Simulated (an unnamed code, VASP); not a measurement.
# ZrBrN in two plane-wave programs, part 2 of 2

Wanted: the spread between two codes on one cell, functional and k mesh. The cell is taken from a series of runs on this material, whose earlier steps may have relaxed, scaled, displaced or heated it; both programs get it as it stands.

VASP 6.6.1 and the unnamed code.

So far: The starting structure; VASP: relaxation of cell and atoms, PBE with D3(BJ).

## Step 3: unnamed code: relaxation of cell and atoms, PBE with D3(BJ)

Level of this step: the unnamed code beside VASP: Kohn-Sham DFT, plane waves, PBE with D3(BJ) (unnamed code).

The unnamed code runs on its default PAW (the set named soft_2) files.

The same cell, functional, mesh and smearing now go to the unnamed code, which takes its cutoff from its data sets.

Contents of input.yaml:

```yaml
crystal:
  lattice:
    - [3.581, 0.0, 0.0]
    - [0.0, 4.116, 0.0]
    - [0.0, 0.0, 8.701]
  atoms:
    - { symbol: Zr, position: [0.0, 0.5, 0.095] }
    - { symbol: Zr, position: [0.5, 0.0, 0.905] }
    - { symbol: Br, position: [0.5, 0.5, 0.35] }
    - { symbol: Br, position: [0.0, 0.0, 0.65] }
    - { symbol: "N", position: [0.5, 0.5, 0.965] }
    - { symbol: "N", position: [0.0, 0.0, 0.035] }
kpoints:
  mp_grid: { grid: [6, 6, 4] }
hamiltonian:
  xc: pbe
  dispersion: d3bj
scf:
  occupations: { method: gaussian, width: 0.02 }
output:
  forces: true
  stress: true
  eigenvalues: true
relax:
  adjacent_minimum: "off"
  f_tol: 0.005
  max_steps: 60
  cell: { stress_tol: 0.03 }
```

Run with:

```
$ dft run input.yaml --threads 8 --pin off --max-ram 16384MiB --backend cpu --events-out ev --progress --plain --runs-dir out
```

Numbers of over 12 decimals in the logs are rounded to 6 here.

Output:

```text
Engine: dft, x86_64-unknown-linux-gnu
Pseudopotentials: kind: paw
Pseudopotential: Zr, paw, valence charge 12, recommended cutoff 420 eV (normal), Zr.paw
Pseudopotential: Br, paw, valence charge 7, recommended cutoff 420 eV (normal), Br.paw
Pseudopotential: N, paw, valence charge 5, recommended cutoff 420 eV (normal), N.paw
Functional definition: PBE
  parameter kappa = 0.804
  parameter beta = 0.066725
  exchange = pbe_x(kappa = kappa, mu = beta*pi^2/3)
  correlation = pbe_c(beta = beta)
Crystal: 6 atoms, lattice volume = 128.247 Å³
Basis set: ecut = 420 eV, 2451 PW (Γ), exchange–correlation on 48×60×120 points (8 copies of the dense FFT grid, shifted against one another)
Bands: 30, of which v1, the nominal top of the filled ones, is band 24 counted from 1 (23 counted from 0)
Symmetry: 8 space group operations
Space group: Pmmn (ITA 59), of the structure as read, at distance tolerance 5.0e-5 Å
k-points: 48 of 144
Non-local potential: Zr, projectors of the file, l = 0: 3, l = 1: 2, l = 2: 2, l = 3: 2
Non-local potential: Br, projectors of the file, l = 0: 2, l = 1: 2, l = 2: 2
Non-local potential: N, projectors of the file, l = 0: 2, l = 1: 2, l = 2: 1
PAW form: soft (Blöchl's): semilocal exchange-correlation on the pseudo side does not see the compensation charge
PAW one-centre angular grid: Zr, 590 points (default); XC on 64 Gauss nodes
PAW one-centre angular grid: Br, 110 points (default); XC on 64 Gauss nodes
PAW one-centre angular grid: N, 110 points (default); XC on 64 Gauss nodes
Initial density: superposition of atomic densities (neutral atoms: chi_scale 0, normalization atom), corrected by the library's trained network
Initial wavefunctions: pseudopotential atomic-orbital guess
Functional: x = pbe(κ = 0.804, μ = 0.219515), c = pbe(β = 0.066725)
SCF iter   1: F=—  HF=-14713.298560 eV  |F-HF|=—  |Δ(HF+E_count)|=         —  Δρ=2.10e-3  dr2=5.07e-3  ethr=1.77e-3  ⟨swp⟩=6.9  Hψ=6853  notcnv=0
preconditioner: auto → Resta (q_TF=auto, 2.316 Å⁻¹)  ε∞=5.5  [insulator: Δε(μ)=1.616 eV  Ē_g=8.790 eV  σ=0.020 eV  W_gap=1.00  n_scr=26 (ndim 8)  ℏωp=18.5 eV  f_vac=0.053  D(μ)=0.00/eV (n_scr^D=0)  ε∞_Penn≈5.5]
SCF iter   2: F=—  HF=-14713.299787 eV  |F-HF|=—  |Δ(HF+E_count)|=   1.23e-3  Δρ=1.10e-3  dr2=6.61e-4  ethr=1.06e-5  ⟨swp⟩=2.1  Hψ=3196  notcnv=0  defer=77
SCF iter   3: F=—  HF=-14713.300663 eV  |F-HF|=—  |Δ(HF+E_count)|=   8.76e-4  Δρ=3.57e-4  dr2=1.04e-4  ethr=1.38e-6  ⟨swp⟩=2.3  Hψ=2210  notcnv=0  defer=77
SCF iter   4: F=—  HF=-14713.300805 eV  |F-HF|=—  |Δ(HF+E_count)|=   1.41e-4  Δρ=1.43e-4  dr2=2.48e-5  ethr=2.16e-7  ⟨swp⟩=2.5  Hψ=2521  notcnv=0  defer=77
SCF iter   5: F=—  HF=-14713.300798 eV  |F-HF|=—  |Δ(HF+E_count)|=   6.97e-6  Δρ=3.87e-5  dr2=2.28e-6  ethr=5.16e-8  ⟨swp⟩=2.0  Hψ=1991  notcnv=0  defer=77
SCF iter   6: F=—  HF=-14713.300800 eV  |F-HF|=—  |Δ(HF+E_count)|=   2.17e-6  Δρ=8.27e-6  dr2=1.36e-7  ethr=4.75e-9  ⟨swp⟩=2.1  Hψ=2050  notcnv=0  defer=77
SCF iter   7: F=-14713.300800 eV  HF=-14713.300800 eV  |F-HF|=9.11e-9  |Δ(HF+E_count)|=   1.41e-7  Δρ=1.77e-6  dr2=6.22e-9  ethr=2.08e-10  ⟨swp⟩=9.7  Hψ=6247  notcnv=0
SCF 1 converged in 7 iterations: F = -14713.300800 eV  dr2 = 6.22e-9
  greatest PAW one-centre occupation: 0.995 electrons in one spin orbital (limit 2), on the Zr atom at site 1 (counted from 0), in its partial waves of l = 0
relax step   1: F+E_penalty+E_count = -14713.30079990 eV  Δ(F+E_penalty+E_count) = +0.000e0 eV  max|allowed force component| = 1.946e0 eV/Å  Δτ_max = 0.0000 Å  P = +0.659 GPa  Ω = 128.247 Å³  (7 SCF iters, dr2 threshold 1.00e-7 eV, accepted)
[...]
relax step   5: F+E_penalty+E_count = -14713.48865170 eV  Δ(F+E_penalty+E_count) = -9.434e-4 eV  max|allowed force component| = 6.212e-3 eV/Å  Δτ_max = 0.0055 Å  P = +0.012 GPa  Ω = 128.467 Å³  energy of the carried Pulay correction = -2.143e-4 eV  (5 SCF iters, dr2 threshold 4.19e-7 eV, accepted)
[...]
relax step   6: F+E_penalty+E_count = -14713.48872381 eV  Δ(F+E_penalty+E_count) = -7.211e-5 eV  max|allowed force component| = 7.875e-4 eV/Å  Δτ_max = 0.0016 Å  P = -0.002 GPa  Ω = 128.426 Å³  energy of the carried Pulay correction = -1.740e-4 eV  (6 SCF iters, dr2 threshold 8.55e-9 eV, accepted)
[...]
relax step   7: F+E_penalty+E_count = -14713.48890895 eV  Δ(F+E_penalty+E_count) = -1.851e-4 eV  max|allowed force component| = 7.124e-4 eV/Å  Δτ_max = 0.0000 Å  P = -0.004 GPa  Ω = 128.426 Å³  stress off target by 1.08e-2 GPa  SCF on the basis re-selected at this cell (its energy is not comparable with the rows above)  (6 SCF iters)
basis re-selected at this cell: Δ(F+E_penalty+E_count) = -1.851e-4 eV, ΔP = -0.001 GPa vs the last step (what re-selecting the basis moved, of the pressure what is left beyond the Pulay correction that the steps carried, after the strain that the cell walked since its last selection, with what the two solves' SCF thresholds leave and, on support functions, any second-order correction that the steps lacked; it is no measure of the basis error at this ecutwfc). The dense FFT grid was sized anew with the basis: this SCF ran on 25×30×60 points, the steps before it on 24×30×60, so part of this shift can come from that change (see relax.cell in the input reference). [rest of the remark cut]
SCF converged after 6 iterations
Free energy (F): -14713.488909 eV
Harris-Foulkes:  -14713.488909 eV  (|F-HF|=1.82e-12)
Internal energy: -14713.488909 eV  (E = F + TS)
E sigma→0 (E₀):  -14713.488909 eV
Fermi energy:    7.393584 eV
--- Per-component energies (eV) ---
  E_band       = -363.953279
  E_kinetic    = 1198.342017
  E_local      = -4399.442703  (includes V_loc(G=0)·N_el)
  E_nonlocal   = 386.394826
  E_hartree    = 1707.956244
  E_xc         = -975.697978
  E_vxc        = -745.805614  (∫ρ·V_xc dr)
  E_paw        = -10653.799822  (= ΣΔE_a)
  E_vpaw       = -219.354460  (= ΣTr[D̂ρ^β])
  E_aug_tail   = 0.000242  (compensation charges beyond the density's cutoff)
  E_ewald      = -1975.601234
  E_disp       = -1.640500  (pairwise vdW)
  E_smearing   = -0.000000  (= −TS)
  E_closure    = 0.000000  (closes the sum)
  Σ components = -14713.488909   (vs F -14713.488909, Δ=0.00e0)
--- Forces (eV/Å), atoms counted from 1 ---
  atom   1  Zr     0.00000000    -0.00000000     0.00071245
  atom   2  Zr    -0.00000000     0.00000000    -0.00071245
  atom   3  Br     0.00000000    -0.00000000    -0.00064001
  atom   4  Br    -0.00000000     0.00000000     0.00064001
  atom   5  N     -0.00000000     0.00000000     0.00022884
  atom   6  N      0.00000000    -0.00000000    -0.00022884
  max |Σ_I F_I| component: 0.00e0 eV/Å
--- Stress (GPa, compression-positive) ---
        0.005985       0.000000      -0.000000
        0.000000      -0.006388       0.000000
       -0.000000       0.000000      -0.010798
  P = ⅓ Tr σ = -0.0037 GPa (-0.037 kbar)
--- Band table (eV; the first three rows and the last of 48) ---
  k-point 0: bands = [... 20 lower, 5.1000, 5.2735, 6.0396, 6.4889, 8.2985, 9.7061, 9.8356, 10.8189, ... 2 higher]
  k-point 1: bands = [... 20 lower, 5.1960, 5.3788, 5.9652, 6.4646, 8.2985, 9.7045, 9.8183, 10.8186, ... 2 higher]
  k-point 2: bands = [... 20 lower, 5.2705, 5.5153, 5.8558, 6.4386, 8.2986, 9.6974, 9.8175, 10.7934, ... 2 higher]
  k-point 47: bands = [... 20 lower, 4.9391, 4.9391, 4.9599, 4.9599, 9.6346, 9.6346, 9.7342, 9.7342, ... 2 higher]
--- Relaxed structure (6 steps of the walk, 6 accepted, 1 SCFs on fresh bases) ---
  F+E_penalty+E_count = -14713.48890895 eV   max|allowed force component| = 7.124e-4 eV/Å   (the final SCF, on the basis selected at the relaxed cell)
  cell:  # Å, volume = 128.4259 Å³
    - [3.602820, 0.0, 0.0]
    - [0.0, 4.106822, 0.0]
    - [0.0, 0.0, 8.679690]
  atoms:
    - { symbol: Zr, position: [0, 0.500000, 0.101747] }
    - { symbol: Zr, position: [0.5, 0.0, 0.898253] }
    - { symbol: Br, position: [0.5, 0.500000, 0.342145] }
    - { symbol: Br, position: [0, 0.0, 0.657855] }
    - { symbol: N, position: [0.5, 0.500000, 0.967082] }
    - { symbol: N, position: [0, 0.0, 0.032918] }
```

The job ended after 19 s (8 threads of Intel Xeon Platinum 8375C at 2.90GHz (Ice Lake), shared host; peak memory 0.72 GiB).

## Step 4: Side by side

Known differences besides the potentials themselves: the cutoff is 420 eV in the unnamed code and 600 eV in VASP; the unnamed code adds a Pulay correction to the stress that steers its cell, VASP none. Total energies have different zeros and are not compared.

Both answers:

```csv
quantity,unnamed code,VASP,difference
volume (Å³),128.43,128.11,+0.24 %
"edge a after relaxation, in the typed setting (Å)",3.603,3.604,-0.04 %
"edge b after relaxation, in the typed setting (Å)",4.107,4.107,+0.00 %
"edge c after relaxation, in the typed setting (Å)",8.680,8.655,+0.28 %
```

## Step 5: Outcome

| Quantity | Value |
| --- | --- |
| difference in edge c after relaxation, in the typed setting (relaxation of cell and atoms, PBE with D3(BJ)) | 0.28 % |

**Reading.** The difference in edge c after relaxation, in the typed setting is 0.28 % (relaxation of cell and atoms, PBE with D3(BJ)), within the 1.2 % picked in this series as the mark of a large difference, as far as the stopping tolerances let one tell. 1 further pair of this series is not shown here. How closely two codes agree says nothing of how well the functional describes the real material.

[Lines on the potential files, build, host, timing and source positions are cut from VASP's logs without a mark.]

[Logs are printed without paths, hosts, clocks, repeated set-up lines and the standing remarks that a program may print on its own settings, such as how far it seeks lower states.]

[Hosts, paths, dates, database ids (printed as entryN), source tags and the programs' standing remarks are cut or masked in the printed files.]

[VASP runs that did not converge can be left out without a line of their own.]
